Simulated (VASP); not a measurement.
Write the native input for VASP 6.6.1 that does the following.

- Task: single point
- Functional: r2SCAN
- Potentials or basis: VASP PAW PBE potentials, release 64 (O, Tb)
- Cutoff: 520 eV
- k mesh: 7 × 7 × 7
- Occupations: gaussian, width 0.03 eV
- Spin: collinear spin, typed start
- Starting moments: [0.0, 0.0, 6.0] μB
- Dipole correction: no
- Further INCAR settings: ALGO = Normal; EDIFF = 1e-07; NBANDS = 26

The structure of TbO2 lies in POSCAR:

```
TbO2
1.0
    0.0000000000      2.6065000000      2.6065000000
    2.6065000000      0.0000000000      2.6065000000
    2.6065000000      2.6065000000      0.0000000000
O Tb
2 1
Direct
    0.2500000000      0.2500000000      0.2500000000
    0.7500000000      0.7500000000      0.7500000000
    0.0000000000      0.0000000000      0.0000000000
```

One way to write it, as run:

INCAR

```
PREC = Accurate
ENCUT = 520
EDIFF = 1E-7
ISMEAR = 0
SIGMA = 0.03
LREAL = F
LASPH = T
NELM = 150
ALGO = Normal
ISIF = 2
LWAVE = F
LCHARG = T
ISPIN = 2
MAGMOM = 0 0 6
LORBIT = 11
LMAXMIX = 6
METAGGA = R2SCAN
LMIXTAU = T
LELF = T
LVHAR = T
NBANDS = 26
```

KPOINTS

```
regular mesh
0
Gamma
  7 7 7
```

Potentials or basis: VASP PAW PBE potentials, release 64 (O, Tb).

Launch:

```sh
$ cat potpaw_PBE.64/O/POTCAR potpaw_PBE.64/Tb/POTCAR > POTCAR
$ mpirun -np 1 vasp_std > vasp.out
```

It gave:

```yaml
Pressure: 7.5 GPa
Band_gap_on_the_k_mesh: 0.77 eV, indirect (least direct gap 0.84 eV)
Net_moment: 7.00 μB per cell
Site_moments: O +0.25; Tb +6.26 μB
Valence_electrons_inside_the_program's_atomic_spheres: O 5.08; Tb 16.06
```

Caveat: the magnetic or orbital state may not be the lowest; the PAW data sets were made with another functional, which shifts forces and pressure a little; spin-orbit coupling is left out, which moves the levels of the heavy elements; an odd mesh through Γ misses points on the zone boundary, where band edges often lie; without U or exact exchange the f levels are misplaced, which can shift volumes.

It took 4.8 min on 1 thread of Intel(R) Xeon(R) 6975P-C (Granite Rapids), on a shared host, peak memory 0.21 GiB.
